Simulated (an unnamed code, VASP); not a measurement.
# RbBr: VASP beside the unnamed code

Wanted: the spread between two codes on one cell, functional and k mesh. The cell is taken from a series of runs on this material, whose earlier steps may have relaxed, scaled, displaced or heated it; both programs get it as it stands.

Method: plane waves, with VASP 6.6.1 beside it; r2SCAN with rVV10, in the unnamed code.

## (1) Set-up

Symmetry: Fm-3m, No. 225, cubic system. The conventional cell has a = 6.854 Å, b = 6.854 Å, c = 6.854 Å, α = 90.00°, β = 90.00°, γ = 90.00°. Rb has 6 Br at 3.43 Å nearest. Nearest to Br lie 6 Rb at 3.43 Å. Farther neighbours and most contacts between anions are not listed.

## (2) VASP: relaxation of cell and atoms, r2SCAN with rVV10

The relaxed volume is the usual yardstick between codes: in a stiff, nearly cubic crystal its relative difference is about their pressure difference at one cell divided by the bulk modulus.

Lines of VASP's logs that name or quote its potential files are left out.

INCAR reads:

```
SYSTEM = RbBr
PREC     = Accurate       ! precision mode
ENCUT    = 600            ! plane-wave cutoff, eV
EDIFF    = 1E-6           ! SCF threshold, eV
ISMEAR   = 0              ! smearing method
SIGMA    = 0.02           ! smearing width, eV
LREAL    = .False.        ! projectors in reciprocal space
LASPH    = .True.         ! aspherical terms in the spheres
NELM     = 100            ! most SCF steps
ALGO     = Normal         ! electronic algorithm
ISIF     = 3              ! what is computed and relaxed
LWAVE    = .False.        ! write WAVECAR
LCHARG   = .False.        ! write CHGCAR
METAGGA  = R2SCAN         ! meta-GGA
LMIXTAU  = .True.       
LUSE_VDW = .True.       
IVDW_NL  = 2            
BPARAM   = 11.95        
CPARAM   = 0.0093       
IBRION   = 2              ! ionic algorithm
NSW      = 80             ! ionic steps
EDIFFG   = -0.005         ! ionic threshold
```

POSCAR reads:

```
RbBr
1.0
    0.0000000000      3.4270000000      3.4270000000
    3.4270000000      0.0000000000      3.4270000000
    3.4270000000      3.4270000000      0.0000000000
Rb Br
1 1
Direct
    0.0000000000      0.0000000000      0.0000000000
    0.5000000000      0.5000000000      0.5000000000
```

KPOINTS reads:

```
Automatic mesh
0
Gamma
  6 6 6
  0 0 0
```

The projector-augmented-wave data sets are Rb_sv and Br (PBE family, release 64).

On the command line:

```console
$ mpirun -np 1 vasp_std > vasp.out
```

Numbers of over 12 decimals in the logs are rounded to 6 here.

Output:

```text
[banner, memory and clock lines left out]
POSCAR found type information on POSCAR RbBr
 POSCAR found :  2 types and       2 ions
|                                                                             |
|                                                                             |
|     You have switched on vdW-DFT.                                           |
|     This routine was written and supplied by Jiri Klimes. We recommend      |
|     that you carefully read and cite the following publications:            |
|       J. Klimes, D.R. Bowler, A. Michelides                                 |
|          J. Phys.: Cond Matt. 22 022201 (2010)                              |
|       J. Klimes, D.R. Bowler, A. Michelides                                 |
|          Phys. Rev. B. 83, 195131 (2011)                                    |
|     and references therein.                                                 |
|                                                                             |

|                                                                             |
|                                                                             |
|     You enforced a specific xc type in the INCAR file but a different       |
|     [... a line on the potential file left out ...]
|     I HOPE YOU KNOW WHAT YOU ARE DOING!                                     |
|                                                                             |

 LDA part: xc-table for (None), standard interpolation
 POSCAR, INCAR and KPOINTS ok, starting setup
 FFT: planning ... GRIDC
 FFT: planning ... GRID_SOFT
 FFT: planning ... GRID
 WAVECAR not read
 entering main loop
N       E                     dE             d eps       ncg     rms          rms(c)
DAV:   1     0.715761721966E+02    0.71576E+02   -0.74589E+03   384   0.130E+03
DAV:   2    -0.286799536399E+02   -0.10026E+03   -0.93582E+02   540   0.207E+02
DAV:   3    -0.350517267782E+02   -0.63718E+01   -0.63446E+01   476   0.574E+01
DAV:   4    -0.352291937258E+02   -0.17747E+00   -0.17729E+00   604   0.869E+00
DAV:   5    -0.352309444663E+02   -0.17507E-02   -0.17507E-02   492   0.890E-01    0.232E+00
DAV:   6    -0.310217907577E+02    0.42092E+01   -0.12395E+00   608   0.828E+00    0.194E+00
DAV:   7    -0.301891473239E+02    0.83264E+00   -0.34932E-01   668   0.579E+00    0.709E-01
DAV:   8    -0.309283577654E+02   -0.73921E+00   -0.44177E-01   484   0.598E+00    0.553E-01
DAV:   9    -0.305070841997E+02    0.42127E+00   -0.24937E-01   384   0.659E+00    0.348E-01
DAV:  10    -0.306286833770E+02   -0.12160E+00   -0.86910E-02   384   0.363E+00    0.232E-01
DAV:  11    -0.306313365891E+02   -0.26532E-02   -0.57400E-02   384   0.274E+00    0.140E-01
DAV:  12    -0.306459945651E+02   -0.14658E-01   -0.23334E-02   392   0.177E+00    0.754E-02
DAV:  13    -0.306498794479E+02   -0.38849E-02   -0.17597E-03   460   0.583E-01    0.418E-02
DAV:  14    -0.306513863976E+02   -0.15069E-02   -0.25336E-03   392   0.621E-01    0.138E-02
DAV:  15    -0.306516353045E+02   -0.24891E-03   -0.14145E-04   468   0.134E-01    0.728E-03
DAV:  16    -0.306517484645E+02   -0.11316E-03   -0.66895E-05   416   0.116E-01    0.403E-03
DAV:  17    -0.306517601951E+02   -0.11731E-04   -0.94968E-06   440   0.470E-02    0.328E-03
DAV:  18    -0.306517728162E+02   -0.12621E-04   -0.25526E-06   448   0.229E-02    0.211E-03
DAV:  19    -0.306517746449E+02   -0.18286E-05   -0.48136E-06   408   0.294E-02    0.656E-04
DAV:  20    -0.306517758365E+02   -0.11916E-05   -0.40638E-07   320   0.908E-03    0.639E-04
DAV:  21    -0.306517759963E+02   -0.15988E-06   -0.10962E-07   244   0.398E-03
   1 F= -.30651776E+02 E0= -.30651776E+02  d E =-.306518E+02
[...]
2 F= -.30651783E+02 E0= -.30651783E+02  d E =-.662744E-05
[...]
3 F= -.30651772E+02 E0= -.30651772E+02  d E =0.385364E-05
       N       E                     dE             d eps       ncg     rms          rms(c)
DAV:   1    -0.306519356673E+02   -0.16286E-03   -0.35896E-03   384   0.435E-01    0.615E-02
DAV:   2    -0.306518101300E+02    0.12554E-03   -0.23631E-04   492   0.117E-01    0.298E-02
DAV:   3    -0.306517738333E+02    0.36297E-04   -0.14016E-04   416   0.907E-02    0.945E-03
DAV:   4    -0.306517784808E+02   -0.46476E-05   -0.26045E-05   520   0.539E-02    0.464E-03
DAV:   5    -0.306517805083E+02   -0.20274E-05   -0.48053E-06   388   0.293E-02    0.283E-03
DAV:   6    -0.306517808365E+02   -0.32825E-06   -0.26212E-06   328   0.205E-02
   4 F= -.30651781E+02 E0= -.30651781E+02  d E =-.484018E-05
[... lines that VASP prints between these steps are left out, but for these:]
 ZBRENT: can't locate minimum, use default step
 ZBRENT: interpolating
 reached required accuracy - stopping structural energy minimisation
```

Hardware: 1 MPI rank of an x86-64 processor (model not recorded), shared host.

Parts of OUTCAR (step 2):

```text
 ion  position               nearest neighbor table
   1  0.000  0.000  0.000-   2 3.43   2 3.43   2 3.43   2 3.43   2 3.43   2 3.43
   2  0.500  0.500  0.500-   1 3.43   1 3.43   1 3.43   1 3.43   1 3.43   1 3.43

----------------------------------------------------------------------------------------

  volume of cell :      80.4956

  direct lattice vectors                    reciprocal lattice vectors
     0.000000000  3.427000000  3.427000000    -0.145900204  0.145900204  0.145900204
     3.427000000  0.000000000  3.427000000     0.145900204 -0.145900204  0.145900204
     3.427000000  3.427000000  0.000000000     0.145900204  0.145900204 -0.145900204

 Following reciprocal coordinates:
            Coordinates               Weight
  0.000000  0.000000  0.000000      1.000000
  0.166667  0.000000  0.000000      8.000000
  0.333333  0.000000  0.000000      8.000000
  0.500000  0.000000  0.000000      4.000000
  0.166667  0.166667  0.000000      6.000000
  0.333333  0.166667  0.000000     24.000000
  0.500000  0.166667  0.000000     24.000000
 -0.333333  0.166667  0.000000     24.000000
 -0.166667  0.166667  0.000000     12.000000
  0.333333  0.333333  0.000000      6.000000
  0.500000  0.333333  0.000000     24.000000
 -0.333333  0.333333  0.000000     12.000000
  0.500000  0.500000  0.000000      3.000000
  0.500000  0.333333  0.166667     24.000000
 -0.333333  0.333333  0.166667     24.000000
 -0.333333  0.500000  0.166667     12.000000
   k-points           NKPTS =     16   k-points in BZ     NKDIM =     16   number of bands    NBANDS=     12
   number of dos      NEDOS =    301   number of ions     NIONS =      2
   total plane-waves  NPLWV =  64000
   dimension x,y,z NGX =    40 NGY =   40 NGZ =   40
   dimension x,y,z NGXF=    80 NGYF=   80 NGZF=   80
   ions per type =               1   1
   NGX,Y,Z   is equivalent  to a cutoff of  13.72, 13.72, 13.72 a.u.
   NGXF,Y,Z  is equivalent  to a cutoff of  27.44, 27.44, 27.44 a.u.
[...]
1     -27.3008      2.00000
      2     -14.7932      2.00000
      3     -10.8338      2.00000
      4     -10.8337      2.00000
      5     -10.8337      2.00000
      6      -2.1779      2.00000
      7      -2.1779      2.00000
      8      -2.1779      2.00000
      9       2.6735      0.00000
     10       5.6452      0.00000
     11       5.6452      0.00000
     12       5.6452      0.00000

 k-point     2 :       0.1667    0.0000    0.0000
  band No.  band energies     occupation
      1     -27.2984      2.00000
      2     -14.8035      2.00000
      3     -10.8354      2.00000
      4     -10.8354      2.00000
      5     -10.8208      2.00000
      6      -2.4756      2.00000
      7      -2.2708      2.00000
      8      -2.2708      2.00000
      9       3.3092      0.00000
     10       5.4363      0.00000
     11       5.9879      0.00000
     12       5.9879      0.00000

 k-point     3 :       0.3333    0.0000    0.0000
  band No.  band energies     occupation
      1     -27.2935      2.00000
      2     -14.8240      2.00000
      3     -10.8386      2.00000
      4     -10.8386      2.00000
      5     -10.7951      2.00000
      6      -2.9580      2.00000
      7      -2.4456      2.00000
      8      -2.4456      2.00000
      9       4.5097      0.00000
     10       5.5578      0.00000
     11       6.9453      0.00000
     12       6.9453      0.00000

 k-point     4 :       0.5000    0.0000    0.0000
  band No.  band energies     occupation
      1     -27.2910      2.00000
      2     -14.8341      2.00000
      3     -10.8402      2.00000
      4     -10.8402      2.00000
      5     -10.7824      2.00000
      6      -3.1634      2.00000
      7      -2.5281      2.00000
      8      -2.5281      2.00000
      9       4.9868      0.00000
     10       5.9935      0.00000
     11       8.0004      0.00000
     12       8.0004      0.00000

------------------------ aborting loop because EDIFF is reached ----------------------------------------

  FORCE on cell =-STRESS in cart. coord.  units (eV):
  Direction    XX          YY          ZZ          XY          YZ          ZX
  --------------------------------------------------------------------------------------
  augment    -4.60475    -4.60475    -4.60475     0.00000     0.00000     0.00000
  -------------------------------------------------------------------------------------
  Total       -0.0032571     -0.0032571     -0.0032571      0.0000000     -0.0000000     -0.0000000
  in kB       -0.0647215     -0.0647215     -0.0647215      0.0000000     -0.0000000     -0.0000000
  external PRESSURE =      -0.0647215 kB  Pullay stress =       0.0000000 kB

 VOLUME and BASIS-vectors are now :
 -----------------------------------------------------------------------------
  energy-cutoff  :      600.00
  volume of cell :       80.63
      direct lattice vectors                 reciprocal lattice vectors
    -0.000000000  3.428880396  3.428880396    -0.145820193  0.145820193  0.145820193
     3.428880396  0.000000000  3.428880396     0.145820193 -0.145820193  0.145820193
     3.428880396  3.428880396 -0.000000000     0.145820193  0.145820193 -0.145820193

 POSITION                                       TOTAL-FORCE (eV/Angst)
 -----------------------------------------------------------------------------------
      0.00000      0.00000      0.00000         0.000000      0.000000      0.000000
      3.42888      3.42888      3.42888        -0.000000     -0.000000     -0.000000
 -----------------------------------------------------------------------------------
    total drift:                                0.000000     -0.000000     -0.000000

  FREE ENERGIE OF THE ION-ELECTRON SYSTEM (eV)
  ---------------------------------------------------
  free  energy   TOTEN  =       -30.6517808365 eV

  energy  without entropy=      -30.6517808365  energy(sigma->0) =      -30.65178084

 reached required accuracy - stopping structural energy minimisation

[... 12 further parts left out ...]
```

CONTCAR:

```
RbBr
   1.00000000000000
    -0.0000000000000000    3.4288803957985814    3.4288803957985814
     3.4288803957985814    0.0000000000000000    3.4288803957985814
     3.4288803957985814    3.4288803957985814   -0.0000000000000000
  Rb              Br
     1     1
Direct
     0.0000000000000000    0.0000000000000000    0.0000000000000000
     0.5000000000000000    0.5000000000000000    0.5000000000000000
```

(Continued in part 2 of 2.)

[Lines on the potential files, build, host, timing and source positions are cut from VASP's logs without a mark.]

[Logs are printed without paths, hosts, clocks, repeated set-up lines and the standing remarks that a program may print on its own settings, such as how far it seeks lower states.]

[Hosts, paths, dates, database ids (printed as entryN), source tags and the programs' standing remarks are cut or masked in the printed files.]

[VASP runs that did not converge can be left out without a line of their own.]
